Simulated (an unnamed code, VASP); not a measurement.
## ZnSnN2 in two plane-wave programs

Aim: how closely do two programs agree when they are given the same cell, functional and k mesh? The cell is taken from a series of runs on this material, whose earlier steps may have relaxed, scaled, displaced or heated it; both programs get it as it stands.

Main program and level: unnamed code; plane waves, with VASP 6.6.1 beside it; PBE.

## 1. Starting point

The structure is orthorhombic, space group Pna2_1 (No. 33). Conventional cell: a = 5.766 Å, b = 6.737 Å, c = 5.481 Å, α = 90.00°, β = 90.00°, γ = 90.00°. Zn has 4 N at 2.03 to 2.05 Å nearest. Nearest to Sn lie 4 N at 2.06 to 2.08 Å. Nearest to N lie 2 Zn at 2.03 to 2.05 Å and 2 Sn at 2.07 to 2.08 Å. Nearest to N lie 2 Zn at 2.03 to 2.04 Å and 2 Sn at 2.06 to 2.07 Å. Farther neighbours and most contacts between anions are not listed.

## 2. VASP: single point, PBE, pair 1

A single point takes one fixed geometry, so differences don't come from the geometry; what else differs is listed under the comparison.

Lines of VASP's logs that name or quote its potential files are left out.

Input file INCAR:

```
SYSTEM = ZnSnN2
PREC = Accurate
ENCUT = 600
EDIFF = 1E-06
NELM = 120
ISMEAR = -1
SIGMA = 0.02
LREAL = .FALSE.
ALGO = Normal
GGA = PE
NBANDS = 89
LORBIT = 11
LWAVE = .FALSE.
LCHARG = .FALSE.
ISIF = 2
LASPH = .TRUE.
GGA_COMPAT = .FALSE.
EFERMI = MIDGAP
KPAR = 4
```

Input file POSCAR:

```
ZnSnN2
1.0
    5.7664590035      0.0000000000      0.0000000000
    0.0000000000      6.7374542000      0.0000000000
    0.0000000000      0.0000000000      5.4805833100
Zn Sn N
4 4 8
Direct
    0.5826098662      0.8746390824      0.9998070600
    0.4173901338      0.1253609176      0.4998070600
    0.9173901338      0.3746390824      0.4998070600
    0.0826098662      0.6253609176      0.9998070600
    0.5883122222      0.3756279075      0.9999108560
    0.4116877778      0.6243720925      0.4999108560
    0.9116877778      0.8756279075      0.4999108560
    0.0883122222      0.1243720925      0.9999108560
    0.5819389299      0.3730493419      0.3785190308
    0.4180610701      0.6269506581      0.8785190308
    0.9180610701      0.8730493419      0.8785190308
    0.0819389299      0.1269506581      0.3785190308
    0.5764396821      0.8767996532      0.3717640633
    0.4235603179      0.1232003468      0.8717640633
    0.9235603179      0.3767996532      0.8717640633
    0.0764396821      0.6232003468      0.3717640633
```

Input file KPOINTS:

```
Automatic mesh
0
Gamma
4 4 4
0 0 0
```

The projector-augmented-wave data sets are Zn, Sn_d and N (PBE family, release 64).

Launch:

```
$ mpirun -np 4 vasp_std
```

Numbers of over 12 decimals in the logs are rounded to 6 here.

The log of the run:

```text
[banner, memory and clock lines left out]
running    4 mpi-ranks, on    1 nodes
 distrk:  each k-point on    1 cores,    4 groups
 distr:  one band on    1 cores,    1 groups

 POSCAR found type information on POSCAR ZnSnN
 POSCAR found :  3 types and      16 ions
 LDA part: xc-table for (Slater+PW92), standard interpolation
 POSCAR, INCAR and KPOINTS ok, starting setup
 FFT: planning ... GRIDC
 FFT: planning ... GRID_SOFT
 FFT: planning ... GRID
 WAVECAR not read
 entering main loop
       N       E                     dE             d eps       ncg     rms          rms(c)
DAV:   1     0.209082026218E+04    0.20908E+04   -0.67972E+04  5086   0.275E+03
DAV:   2     0.413014962418E+03   -0.16778E+04   -0.15958E+04  4806   0.810E+02
DAV:   3    -0.439336166130E+02   -0.45695E+03   -0.43026E+03  5119   0.296E+02
DAV:   4    -0.991975127431E+02   -0.55264E+02   -0.54027E+02  5667   0.106E+02
DAV:   5    -0.101843599796E+03   -0.26461E+01   -0.26235E+01  5524   0.244E+01    0.264E+01
DAV:   6    -0.839574240883E+02    0.17886E+02   -0.42401E+01  8744   0.810E+01    0.126E+01
DAV:   7    -0.858915929832E+02   -0.19342E+01   -0.23198E+01  5394   0.196E+01    0.870E+00
DAV:   8    -0.856793965099E+02    0.21220E+00   -0.31556E+00  6714   0.879E+00    0.372E+00
DAV:   9    -0.855350852367E+02    0.14431E+00   -0.47562E-01  6699   0.466E+00    0.116E+00
DAV:  10    -0.855242187763E+02    0.10866E-01   -0.13042E-01  6548   0.139E+00    0.481E-01
DAV:  11    -0.855250042237E+02   -0.78545E-03   -0.82397E-03  6987   0.650E-01    0.186E-01
DAV:  12    -0.855251351794E+02   -0.13096E-03   -0.29377E-03  5956   0.508E-01    0.784E-02
DAV:  13    -0.855251656995E+02   -0.30520E-04   -0.46340E-04  6268   0.116E-01    0.640E-02
DAV:  14    -0.855251730505E+02   -0.73510E-05   -0.62572E-05  5532   0.634E-02    0.454E-02
DAV:  15    -0.855251671381E+02    0.59124E-05   -0.65844E-05  6348   0.801E-02    0.302E-02
DAV:  16    -0.855251667357E+02    0.40245E-06   -0.94660E-06  5716   0.175E-02
   1 F= -.85525167E+02 E0= -.85525142E+02  d E =-.497937E-04
```

Hardware: 4 MPI ranks of AMD EPYC 9R14 (Zen 4), shared host.

Parts of OUTCAR (step 2):

```text
ion  position               nearest neighbor table
   1  0.583  0.875  1.000-  10 2.03  14 2.03  13 2.04  11 2.05   8 3.31   7 3.33   7 3.33   5 3.36
                             6 3.36   6 3.37   8 3.37   5 3.38
   2  0.417  0.125  0.500-   9 2.03  13 2.03  14 2.04  12 2.05   7 3.31   8 3.33   8 3.33   6 3.36
                             5 3.36   5 3.37   7 3.37   6 3.38
   3  0.917  0.375  0.500-  12 2.03  16 2.03  15 2.04   9 2.05   6 3.31   5 3.33   5 3.33   7 3.36
                             8 3.36   8 3.37   6 3.37   7 3.38
   4  0.083  0.625  1.000-  11 2.03  15 2.03  16 2.04  10 2.05   5 3.31   6 3.33   6 3.33   8 3.36
                             7 3.36   7 3.37   5 3.37   8 3.38
   5  0.588  0.376  1.000-  15 2.06  10 2.07  14 2.07   9 2.08   4 3.31   3 3.33   3 3.33   8 3.34
                             8 3.34   1 3.36   2 3.36   2 3.37   4 3.37   6 3.37   6 3.37   1 3.38
   6  0.412  0.624  0.500-  16 2.06   9 2.07  13 2.07  10 2.08   3 3.31   4 3.33   4 3.33   7 3.34
                             7 3.34   2 3.36   1 3.36   1 3.37   3 3.37   5 3.37   5 3.37   2 3.38
   7  0.912  0.876  0.500-  13 2.06  12 2.07  16 2.07  11 2.08   2 3.31   1 3.33   1 3.33   6 3.34
                             6 3.34   3 3.36   4 3.36   4 3.37   2 3.37   8 3.37   8 3.37   3 3.38
   8  0.088  0.124  1.000-  14 2.06  11 2.07  15 2.07  12 2.08   1 3.31   2 3.33   2 3.33   5 3.34
                             5 3.34   4 3.36   3 3.36   3 3.37   1 3.37   7 3.37   7 3.37   4 3.38
   9  0.582  0.373  0.379-   2 2.03   3 2.05   6 2.07   5 2.08
  10  0.418  0.627  0.879-   1 2.03   4 2.05   5 2.07   6 2.08
  11  0.918  0.873  0.879-   4 2.03   1 2.05   8 2.07   7 2.08
  12  0.082  0.127  0.379-   3 2.03   2 2.05   7 2.07   8 2.08
  13  0.576  0.877  0.372-   2 2.03   1 2.04   7 2.06   6 2.07
  14  0.424  0.123  0.872-   1 2.03   2 2.04   8 2.06   5 2.07
  15  0.924  0.377  0.872-   4 2.03   3 2.04   5 2.06   8 2.07
  16  0.076  0.623  0.372-   3 2.03   4 2.04   6 2.06   7 2.07

  LATTYP: Found a simple orthorhombic cell.
 ALAT       =     5.4805833100
 B/A-ratio  =     1.0521615451
 C/A-ratio  =     1.2293315910

 Subroutine GETGRP returns: Found  4 space group operations
 (whereof  1 operations were pure point group operations)

The static configuration has the point symmetry C_1 .
 The point group associated with its full space group is C_2v.

 Found     27 irreducible k-points:

   k-points           NKPTS =     27   k-points in BZ     NKDIM =     27   number of bands    NBANDS=     89

   dimension x,y,z NGX =    48 NGY =   54 NGZ =   48
   dimension x,y,z NGXF=    96 NGYF=  108 NGZF=   96

   ENCUT  =  600.0 eV  44.10 Ry    6.64 a.u.  11.52 13.46 10.95*2*pi/ulx,y,z

   NELECT =     144.0000    total number of electrons

 k-points in reciprocal lattice and weights: Automatic mesh
   0.00000000  0.00000000  0.00000000       0.016
   0.25000000  0.00000000  0.00000000       0.031
   0.50000000  0.00000000  0.00000000       0.016
   0.00000000  0.25000000  0.00000000       0.031
   0.25000000  0.25000000  0.00000000       0.062
   0.50000000  0.25000000  0.00000000       0.031
   0.00000000  0.50000000  0.00000000       0.016
   0.25000000  0.50000000  0.00000000       0.031
   0.50000000  0.50000000  0.00000000       0.016
[...]
0.25000000  0.50000000  0.50000000       0.031
   0.50000000  0.50000000  0.50000000       0.016

 average (electrostatic) potential at core
       1 -32.0686       2 -32.0686       3 -32.0686       4 -32.0686       5-100.7586
       6-100.7586       7-100.7586       8-100.7586       9 -62.2231      10 -62.2231
      11 -62.2231      12 -62.2231      13 -62.2136      14 -62.2136      15 -62.2136
      16 -62.2136

 E-fermi :   5.6792

 k-point     1 :       0.0000    0.0000    0.0000
  band No.  band energies     occupation
    ...
     68       4.6410      2.00000
     69       4.8214      2.00000
     70       5.4682      1.99995
     71       5.5469      1.99733
     72       5.5727      1.99035
     73       5.7806      0.01249
     74       8.4240      0.00000
     75       9.1782      0.00000
     76       9.7361      0.00000
     77      10.3965      0.00000
    ...

 k-point     2 :       0.2500    0.0000    0.0000
  band No.  band energies     occupation
    ...
     68       4.4700      2.00000
     69       4.4708      2.00000
     70       4.8008      2.00000
     71       5.3446      2.00000
     72       5.4223      1.99999
     73       7.0033      0.00000
     74       8.8475      0.00000
     75       8.9772      0.00000
     76       9.9391      0.00000
     77      10.1370      0.00000
    ...

 k-point     3 :       0.5000    0.0000    0.0000
  band No.  band energies     occupation
    ...
     68       4.5987      2.00000
     69       4.9308      2.00000
     70       4.9308      2.00000
     71       5.1485      2.00000
     72       5.1485      2.00000
     73       8.0958      0.00000
     74       8.0958      0.00000
     75       9.4222      0.00000
     76       9.4222      0.00000
     77       9.9610      0.00000
    ...

  Total       10.5869398      7.9934365      7.6671926      0.0000000      0.0000000      0.0000000
  in kB       79.6616334     60.1467678     57.6919388      0.0000000      0.0000000      0.0000000
  external PRESSURE =      65.8334467 kB  Pullay stress =       0.0000000 kB

  energy-cutoff  :      600.00
  volume of cell :      212.93
      direct lattice vectors                 reciprocal lattice vectors
     5.766459003  0.000000000  0.000000000     0.173416650  0.000000000  0.000000000
     0.000000000  6.737454200  0.000000000     0.000000000  0.148424015  0.000000000
     0.000000000  0.000000000  5.480583310     0.000000000  0.000000000  0.182462330

 POSITION                                       TOTAL-FORCE (eV/Angst)
 -----------------------------------------------------------------------------------
      3.35960      5.89284      5.47953         0.001733      0.003133     -0.000515
      2.40686      0.84461      2.73923        -0.001733     -0.003133     -0.000515
      5.29009      2.52411      2.73923        -0.001733      0.003133     -0.000515
      0.47637      4.21334      5.47953         0.001733     -0.003133     -0.000515
      3.39248      2.53078      5.48009         0.000526     -0.003345      0.000677
      2.37398      4.20668      2.73980        -0.000526      0.003345      0.000677
      5.25721      5.89950      2.73980        -0.000526     -0.003345      0.000677
      0.50925      0.83795      5.48009         0.000526      0.003345      0.000677
      3.35573      2.51340      2.07451        -0.010514      0.023272     -0.015088
      2.41073      4.22405      4.81480         0.010514     -0.023272     -0.015088
      5.29396      5.88213      4.81480         0.010514      0.023272     -0.015088
      0.47250      0.85532      2.07451        -0.010514     -0.023272     -0.015088
      3.32402      5.90740      2.03748         0.011671     -0.022315      0.014926
      2.44244      0.83006      4.77778        -0.011671      0.022315      0.014926
      5.32567      2.53867      4.77778        -0.011671     -0.022315      0.014926
      0.44079      4.19878      2.03748         0.011671      0.022315      0.014926
 -----------------------------------------------------------------------------------
    total drift:                                0.000000     -0.000000     -0.000654

  FREE ENERGIE OF THE ION-ELECTRON SYSTEM (eV)
  ---------------------------------------------------
  free  energy   TOTEN  =       -85.5251667357 eV

  energy  without entropy=      -85.5251169419  energy(sigma->0) =      -85.52514184

 total charge
# of ion       s       p       d       tot
------------------------------------------
    1        0.507   0.541   9.852  10.900
    2        0.507   0.541   9.852  10.900
    3        0.507   0.541   9.852  10.900
    4        0.507   0.541   9.852  10.900
    5        1.030   1.253  10.246  12.529
    6        1.030   1.253  10.246  12.529
    7        1.030   1.253  10.246  12.529
    8        1.030   1.253  10.246  12.529
    9        1.241   2.438   0.000   3.679
   10        1.241   2.438   0.000   3.679
   11        1.241   2.438   0.000   3.679
   12        1.241   2.438   0.000   3.679
   13        1.242   2.440   0.000   3.682
   14        1.242   2.440   0.000   3.682
   15        1.242   2.440   0.000   3.682
   16        1.242   2.440   0.000   3.682
--------------------------------------------------
tot         16.076  26.690  80.392 123.158

[... 3 further parts left out ...]
```

The run ends at a pressure of 6.58 GPa, with forces up to 0.030 eV/Å.

(Part 1 of 3 ends here.)

[Lines on the potential files, build, host, timing and source positions are cut from VASP's logs without a mark.]

[Logs are printed without paths, hosts, clocks, repeated set-up lines and the standing remarks that a program may print on its own settings, such as how far it seeks lower states.]

[Hosts, paths, dates, database ids (printed as entryN), source tags and the programs' standing remarks are cut or masked in the printed files.]

[VASP runs that did not converge can be left out without a line of their own.]
